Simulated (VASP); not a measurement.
# CaO: formation energy of interstitial H, part 2 of 11

Aim: the formation energy and local structure of interstitial H in CaO. The start is a computed cell from the Materials Project.

VASP 6.6.1, plane waves and PAW; the level of theory is named at each step.

So far. Step 2 (The host at zero pressure): The run ended after 2 ionic steps, 0.006 eV below its first step, once forces and stress met EDIFFG = -0.02. The relaxed cell has a = 4.763 Å (conventional setting).

## (3) Screening in the host

Level of this step: PBEsol; plane waves and PAW (Ca_pv, O) (VASP).

Charged cells interact with their images through the host's screening, so the correction needs its dielectric constant.

INCAR reads:

```
SYSTEM = CaO
PREC = Accurate
ENCUT = 400
EDIFF = 1E-08
NELM = 120
ISMEAR = 0
SIGMA = 0.05
LREAL = .FALSE.
ALGO = Normal
GGA = PS
NBANDS = 13
LWAVE = .FALSE.
LCHARG = .FALSE.
KPAR = 8
LEPSILON = .TRUE.
IBRION = 8
NSW = 1
```

POSCAR reads:

```
CaO
1.0
    0.0000000000      2.3815755122      2.3815755122
    2.3815755122      0.0000000000      2.3815755122
    2.3815755122      2.3815755122      0.0000000000
Ca O
1 1
Direct
    0.0000000000      0.0000000000      0.0000000000
    0.5000000000      0.5000000000      0.5000000000
```

KPOINTS reads:

```
Automatic mesh
0
Gamma
8 8 8
0 0 0
```

Potentials, in the order of the species: Ca_pv and O (PBE family, release 64).

The run is started by

```sh
$ mpirun -np 8 vasp_std
```

The log of the run:

```text
[banner, memory and clock lines left out]
running    8 mpi-ranks, on    1 nodes
 distrk:  each k-point on    1 cores,    8 groups
 distr:  one band on    1 cores,    1 groups

 POSCAR found type information on POSCAR CaO
 POSCAR found :  2 types and       2 ions
 [... a notice as in an earlier step ...]

 [... a notice as in an earlier step ...]

 LDA part: xc-table for (Slater+PW92), standard interpolation
 POSCAR, INCAR and KPOINTS ok, starting setup
 FFT: planning ... GRIDC
 FFT: planning ... GRID_SOFT
 FFT: planning ... GRID
 WAVECAR not read
 entering main loop
       N       E                     dE             d eps       ncg     rms          rms(c)
DAV:   1     0.971233810182E+02    0.97123E+02   -0.46166E+03   788   0.140E+03
DAV:   2    -0.297653199519E+01   -0.10010E+03   -0.92639E+02   899   0.284E+02
DAV:   3    -0.144818179324E+02   -0.11505E+02   -0.11270E+02   954   0.925E+01
DAV:   4    -0.148217564666E+02   -0.33994E+00   -0.33915E+00   997   0.158E+01
DAV:   5    -0.148301712496E+02   -0.84148E-02   -0.84138E-02  1001   0.236E+00    0.698E+00
DAV:   6    -0.135152338762E+02    0.13149E+01   -0.68266E+00  1141   0.460E+01    0.344E+00
DAV:   7    -0.134569343788E+02    0.58299E-01   -0.39444E-01  1090   0.867E+00    0.164E+00
DAV:   8    -0.134577551859E+02   -0.82081E-03   -0.63021E-02  1078   0.310E+00    0.348E-01
DAV:   9    -0.134568034943E+02    0.95169E-03   -0.24126E-03  1056   0.433E-01    0.120E-01
DAV:  10    -0.134568932347E+02   -0.89740E-04   -0.40616E-04   799   0.368E-01    0.224E-02
DAV:  11    -0.134568851198E+02    0.81149E-05   -0.38980E-05  1170   0.126E-01    0.999E-03
DAV:  12    -0.134568854469E+02   -0.32714E-06   -0.65918E-06   996   0.245E-02    0.328E-03
DAV:  13    -0.134568852486E+02    0.19837E-06   -0.72820E-07  1118   0.194E-02    0.838E-04
DAV:  14    -0.134568853899E+02   -0.14129E-06   -0.10789E-07   936   0.399E-03    0.330E-04
DAV:  15    -0.134568854185E+02   -0.28623E-07   -0.39801E-09   502   0.674E-04    0.639E-05
DAV:  16    -0.134568854098E+02    0.87034E-08   -0.16607E-09   457   0.632E-04
   1 F= -.13456885E+02 E0= -.13456885E+02  d E =-.316965E-11
 Linear response reoptimize wavefunctions to high precision
DAV:   1    -0.134568854106E+02   -0.81718E-09   -0.44890E-10   649   0.236E-04
DAV:   2    -0.134568854106E+02   -0.15916E-10   -0.13411E-10   447   0.148E-04
 Linear response G [H, r] |phi>, progress :
  Direction:   1
       N       E                     dE             d eps       ncg     rms
RMM:   1    -0.498064893645E+02   -0.49806E+02   -0.22732E+03   882   0.924E+02
RMM:   2    -0.589667796282E+02   -0.91603E+01   -0.39192E+01  1399   0.672E+01
RMM:   3    -0.597376765030E+02   -0.77090E+00   -0.30882E+00  1387   0.202E+01
RMM:   4    -0.598159947140E+02   -0.78318E-01   -0.67804E-01  1492   0.824E+00
RMM:   5    -0.598457639228E+02   -0.29769E-01   -0.15347E-01  1649   0.270E+00
RMM:   6    -0.598500475762E+02   -0.42837E-02   -0.14921E-02  1663   0.838E-01
RMM:   7    -0.598508025722E+02   -0.75500E-03   -0.50270E-03  1738   0.306E-01
RMM:   8    -0.598508573464E+02   -0.54774E-04   -0.29021E-04  1693   0.975E-02
RMM:   9    -0.598508662836E+02   -0.89372E-05   -0.43880E-05  1729   0.355E-02
RMM:  10    -0.598508673936E+02   -0.11100E-05   -0.61105E-06  1663   0.135E-02
RMM:  11    -0.598508676205E+02   -0.22691E-06   -0.16708E-06  1606   0.560E-03
RMM:  12    -0.598508676398E+02   -0.19252E-07   -0.40678E-07  1513   0.247E-03
RMM:  13    -0.598508676485E+02   -0.87414E-08   -0.26280E-07  1397   0.134E-03
RMM:  14    -0.598508676486E+02   -0.90637E-10   -0.21834E-07  1213   0.898E-04
RMM:  15    -0.598508676488E+02   -0.22892E-09   -0.20909E-07  1037   0.700E-04
RMM:  16    -0.598508676486E+02    0.24870E-09   -0.19337E-07   931   0.621E-04
RMM:  17    -0.598508676491E+02   -0.48226E-09   -0.20991E-07   864   0.576E-04
RMM:  18    -0.598508676490E+02    0.24329E-10   -0.18426E-07   814   0.573E-04
RMM:  19    -0.598508676501E+02   -0.10865E-08   -0.20426E-07   767   0.556E-04
RMM:  20    -0.598508676494E+02    0.74296E-09   -0.21383E-07   730   0.547E-04
 Linear response G [H, r] |phi>, progress :
  Direction:   2
       N       E                     dE             d eps       ncg     rms
RMM:   1    -0.462050308030E+02   -0.46205E+02   -0.21699E+03   892   0.955E+02
RMM:   2    -0.545928628346E+02   -0.83878E+01   -0.52841E+01  1414   0.670E+01
RMM:   3    -0.549875804792E+02   -0.39472E+00   -0.31113E+00  1384   0.196E+01
RMM:   4    -0.550523043787E+02   -0.64724E-01   -0.53063E-01  1491   0.774E+00
RMM:   5    -0.550795751801E+02   -0.27271E-01   -0.12644E-01  1652   0.246E+00
RMM:   6    -0.550830780758E+02   -0.35029E-02   -0.16407E-02  1677   0.756E-01
RMM:   7    -0.550837747144E+02   -0.69664E-03   -0.43982E-03  1733   0.286E-01
RMM:   8    -0.550838075655E+02   -0.32851E-04   -0.22064E-04  1677   0.845E-02
RMM:   9    -0.550838142383E+02   -0.66728E-05   -0.34044E-05  1716   0.318E-02
RMM:  10    -0.550838153606E+02   -0.11223E-05   -0.49453E-06  1643   0.127E-02
RMM:  11    -0.550838156693E+02   -0.30869E-06   -0.13141E-06  1596   0.541E-03
RMM:  12    -0.550838157113E+02   -0.41978E-07   -0.33815E-07  1471   0.246E-03
RMM:  13    -0.550838157251E+02   -0.13847E-07   -0.17435E-07  1326   0.140E-03
RMM:  14    -0.550838157219E+02    0.31946E-08   -0.85735E-08  1137   0.101E-03
 Linear response G [H, r] |phi>, progress :
  Direction:   3
       N       E                     dE             d eps       ncg     rms
 LRF_COMMUTATOR internal error: the vector H(1)-e(1) S(1) |phi(0)> is not orthog
 onal to |phi(0)> (2.822958278301257E-004,-1.402489235857729E-013)
RMM:   1    -0.479793751798E+02   -0.47979E+02   -0.22079E+03   912   0.919E+02
 LRF_COMMUTATOR internal error: the vector H(1)-e(1) S(1) |phi(0)> is not orthog
 onal to |phi(0)> (2.822958278301257E-004,-1.402489235857729E-013)
RMM:   2    -0.548297737111E+02   -0.68504E+01   -0.42754E+01  1381   0.577E+01
 LRF_COMMUTATOR internal error: the vector H(1)-e(1) S(1) |phi(0)> is not orthog
 onal to |phi(0)> (2.822958278301257E-004,-1.402489235857729E-013)
RMM:   3    -0.552645590913E+02   -0.43479E+00   -0.22474E+00  1346   0.164E+01
RMM:   4    -0.553310140016E+02   -0.66455E-01   -0.56189E-01  1465   0.675E+00
RMM:   5    -0.553518847742E+02   -0.20871E-01   -0.11872E-01  1589   0.226E+00
RMM:   6    -0.553554031976E+02   -0.35184E-02   -0.15369E-02  1604   0.694E-01
RMM:   7    -0.553557950433E+02   -0.39185E-03   -0.29795E-03  1620   0.239E-01
RMM:   8    -0.553558111968E+02   -0.16154E-04   -0.19512E-04  1597   0.829E-02
RMM:   9    -0.553558173349E+02   -0.61381E-05   -0.28123E-05  1551   0.292E-02
RMM:  10    -0.553558178963E+02   -0.56132E-06   -0.57902E-06  1484   0.119E-02
[...]
RMM:   4    -0.224184010278E+00   -0.89509E-02   -0.60083E-03  2745   0.133E+00    0.119E-01
RMM:   5    -0.228704971493E+00   -0.45210E-02   -0.23282E-03  3052   0.497E-01    0.395E-02
RMM:   6    -0.231053754920E+00   -0.23488E-02   -0.43216E-04  3227   0.181E-01    0.159E-02
RMM:   7    -0.230983321688E+00    0.70433E-04   -0.92807E-05  3279   0.715E-02    0.788E-03
RMM:   8    -0.231028549609E+00   -0.45228E-04   -0.21962E-05  3409   0.300E-02    0.336E-03
RMM:   9    -0.231064430924E+00   -0.35881E-04   -0.35836E-06  3452   0.127E-02    0.173E-03
RMM:  10    -0.231073009769E+00   -0.85788E-05   -0.58877E-07  3473   0.473E-03    0.960E-04
RMM:  11    -0.231066999886E+00    0.60099E-05   -0.72155E-08  3234   0.265E-03    0.132E-03
RMM:  12    -0.231059939773E+00    0.70601E-05   -0.39629E-08  3293   0.158E-03    0.257E-04
RMM:  13    -0.231060627875E+00   -0.68810E-06   -0.80992E-09  3323   0.594E-04    0.654E-05
RMM:  14    -0.231060990694E+00   -0.36282E-06   -0.15774E-09  2753   0.255E-04    0.183E-05
RMM:  15    -0.231060950131E+00    0.40562E-07   -0.95155E-10  2337   0.133E-04    0.284E-06
 change of polarisation eV/A/(eV/A) component  1 :     0.427     0.051     0.016
 dielectric tensor                  component  1 :     3.858     0.339     0.107
 Linear response to external field, progress :
  Direction:   2
       N       E                     dE             d eps       ncg     rms          rms(c)
RMM:   1    -0.118021251606E+00   -0.11802E+00    0.30833E-02  1704   0.418E+01
RMM:   2    -0.200979964073E+00   -0.82959E-01    0.12175E-02  2498   0.392E+00    0.853E-01
RMM:   3    -0.215251755466E+00   -0.14272E-01   -0.20654E-02  2536   0.217E+00    0.444E-01
RMM:   4    -0.224172920283E+00   -0.89212E-02   -0.60136E-03  2757   0.133E+00    0.119E-01
RMM:   5    -0.228690922637E+00   -0.45180E-02   -0.23331E-03  3060   0.499E-01    0.398E-02
RMM:   6    -0.231057114236E+00   -0.23662E-02   -0.43806E-04  3237   0.183E-01    0.160E-02
RMM:   7    -0.230983264115E+00    0.73850E-04   -0.95759E-05  3290   0.722E-02    0.806E-03
RMM:   8    -0.231029192432E+00   -0.45928E-04   -0.22046E-05  3435   0.300E-02    0.327E-03
RMM:   9    -0.231064098400E+00   -0.34906E-04   -0.36789E-06  3476   0.126E-02    0.180E-03
RMM:  10    -0.231073241639E+00   -0.91432E-05   -0.58799E-07  3491   0.473E-03    0.969E-04
RMM:  11    -0.231067403519E+00    0.58381E-05   -0.84629E-08  3263   0.264E-03    0.139E-03
RMM:  12    -0.231059880013E+00    0.75235E-05   -0.31821E-08  3292   0.162E-03    0.272E-04
RMM:  13    -0.231060568806E+00   -0.68879E-06   -0.77357E-09  3326   0.606E-04    0.818E-05
RMM:  14    -0.231060961158E+00   -0.39235E-06   -0.10322E-09  2877   0.258E-04    0.157E-05
RMM:  15    -0.231060919691E+00    0.41467E-07   -0.68497E-10  2339   0.133E-04    0.212E-06
 change of polarisation eV/A/(eV/A) component  2 :     0.042     0.427    -0.004
 dielectric tensor                  component  2 :     0.279     3.858    -0.030
 Linear response to external field, progress :
  Direction:   3
       N       E                     dE             d eps       ncg     rms          rms(c)
RMM:   1    -0.118021223658E+00   -0.11802E+00    0.30833E-02  1704   0.418E+01
RMM:   2    -0.200979660000E+00   -0.82958E-01    0.12177E-02  2496   0.392E+00    0.853E-01
RMM:   3    -0.215251930029E+00   -0.14272E-01   -0.20657E-02  2536   0.217E+00    0.444E-01
RMM:   4    -0.224173065861E+00   -0.89211E-02   -0.60130E-03  2756   0.133E+00    0.119E-01
RMM:   5    -0.228690922826E+00   -0.45179E-02   -0.23335E-03  3064   0.499E-01    0.398E-02
RMM:   6    -0.231057108827E+00   -0.23662E-02   -0.43805E-04  3236   0.183E-01    0.160E-02
RMM:   7    -0.230983279726E+00    0.73829E-04   -0.95751E-05  3288   0.722E-02    0.805E-03
RMM:   8    -0.231029170125E+00   -0.45890E-04   -0.22052E-05  3434   0.300E-02    0.327E-03
RMM:   9    -0.231064084887E+00   -0.34915E-04   -0.36799E-06  3474   0.126E-02    0.180E-03
RMM:  10    -0.231073236148E+00   -0.91513E-05   -0.58824E-07  3492   0.473E-03    0.970E-04
RMM:  11    -0.231067400257E+00    0.58359E-05   -0.84707E-08  3263   0.264E-03    0.139E-03
RMM:  12    -0.231059876330E+00    0.75239E-05   -0.31799E-08  3292   0.162E-03    0.272E-04
RMM:  13    -0.231060567499E+00   -0.69117E-06   -0.77890E-09  3325   0.607E-04    0.815E-05
RMM:  14    -0.231060966166E+00   -0.39867E-06   -0.11311E-09  2870   0.258E-04    0.155E-05
RMM:  15    -0.231060920712E+00    0.45454E-07   -0.73320E-10  2352   0.133E-04    0.200E-06
 change of polarisation eV/A/(eV/A) component  3 :     0.004     0.030     0.427
 dielectric tensor                  component  3 :     0.026     0.200     3.858
 Linear response DOF=           2
 Linear response progress:
  Degree of freedom:   1/  2
       N       E                     dE             d eps       ncg     rms          rms(c)
RMM:   1    -0.728643383778E-01   -0.72864E-01    0.32447E+00  1572   0.669E+01
RMM:   2    -0.789645132520E-01   -0.61002E-02   -0.32117E-02  2492   0.188E+00    0.141E-01
RMM:   3    -0.796169474454E-01   -0.65243E-03   -0.61168E-03  2500   0.883E-01    0.360E-02
RMM:   4    -0.801086541865E-01   -0.49171E-03   -0.33962E-03  2926   0.379E-01    0.535E-02
RMM:   5    -0.800847069162E-01    0.23947E-04   -0.30910E-04  2917   0.131E-01    0.448E-02
RMM:   6    -0.798507344605E-01    0.23397E-03   -0.52923E-05  2606   0.795E-02    0.164E-02
RMM:   7    -0.798903478259E-01   -0.39613E-04   -0.87554E-06  2959   0.294E-02    0.878E-03
RMM:   8    -0.799284261033E-01   -0.38078E-04   -0.30202E-06  2876   0.162E-02    0.134E-03
RMM:   9    -0.799230834139E-01    0.53427E-05   -0.69475E-07  3154   0.653E-03    0.653E-04
RMM:  10    -0.799201718980E-01    0.29115E-05   -0.15517E-07  3259   0.273E-03    0.224E-04
RMM:  11    -0.799185971301E-01    0.15748E-05   -0.29569E-08  3314   0.113E-03    0.510E-05
RMM:  12    -0.799184714527E-01    0.12568E-06   -0.15972E-08  3385   0.476E-04    0.512E-05
RMM:  13    -0.799183630779E-01    0.10837E-06   -0.53233E-09  3342   0.240E-04    0.338E-05
RMM:  14    -0.799180746771E-01    0.28840E-06   -0.30003E-09  3084   0.164E-04    0.175E-05
RMM:  15    -0.799181862060E-01   -0.11153E-06   -0.26241E-09  3218   0.102E-04    0.508E-06
RMM:  16    -0.799181834482E-01    0.27578E-08   -0.66636E-11  3207   0.681E-05    0.575E-06
 first order change of Fermi-energy   0.71920E-02
 force on displaced ion       1 direction 1 :  -3.146   0.000   0.000
 Born effective charge ion    1 direction 1 :   2.365   0.000   0.000
 Linear response progress:
  Degree of freedom:   2/  2
       N       E                     dE             d eps       ncg     rms          rms(c)
RMM:   1    -0.357310280661E+00   -0.35731E+00    0.37687E-01  3196   0.407E+00
RMM:   2    -0.358328769871E+00   -0.10185E-02   -0.53797E-03  2626   0.121E+00    0.118E-01
RMM:   3    -0.360350614432E+00   -0.20218E-02   -0.13034E-03  2685   0.339E-01    0.675E-02
RMM:   4    -0.362446865985E+00   -0.20963E-02   -0.80471E-04  2640   0.210E-01    0.184E-02
RMM:   5    -0.362308322665E+00    0.13854E-03   -0.67799E-05  2845   0.717E-02    0.384E-03
RMM:   6    -0.362346780094E+00   -0.38457E-04   -0.17346E-05  3137   0.242E-02    0.279E-03
RMM:   7    -0.362305669568E+00    0.41111E-04   -0.24386E-06  3080   0.992E-03    0.128E-03
RMM:   8    -0.362326304986E+00   -0.20635E-04   -0.40969E-07  3069   0.404E-03    0.323E-04
RMM:   9    -0.362324302869E+00    0.20021E-05   -0.84760E-08  3329   0.152E-03    0.238E-04
RMM:  10    -0.362324628846E+00   -0.32598E-06   -0.99381E-09  3300   0.531E-04    0.179E-04
RMM:  11    -0.362322868765E+00    0.17601E-05   -0.34665E-09  3091   0.409E-04    0.132E-04
RMM:  12    -0.362323024812E+00   -0.15605E-06   -0.12931E-09  3221   0.193E-04    0.127E-05
RMM:  13    -0.362322911549E+00    0.11326E-06   -0.10807E-09  3305   0.786E-05    0.468E-06
RMM:  14    -0.362322919896E+00   -0.83469E-08   -0.85312E-10  3260   0.510E-05    0.119E-06
 first order change of Fermi-energy   0.55431E-03
 force on displaced ion       2 direction 1 :  -3.134   0.000   0.000
 Born effective charge ion    2 direction 1 :  -2.356   0.000   0.000
 Born effective charges drift removed
 Linear response finished
```

Wall time 50 s (8 MPI ranks of AMD EPYC 7R43, shared host); peak memory 1.4 GiB.

[end of part 2 of 11]

[Lines on the potential files, build, host, timing and source positions are cut from VASP's logs without a mark.]

[Logs are printed without paths, hosts, clocks, repeated set-up lines and the standing remarks that a program may print on its own settings, such as how far it seeks lower states.]

[Hosts, paths, dates, database ids (printed as entryN), source tags and the programs' standing remarks are cut or masked in the printed files.]

[In band tables of VASP the shares of atoms and orbitals are scaled to a sum of 1 inside the atoms' spheres.]

[Runs that stopped without an error message from VASP are left out.]
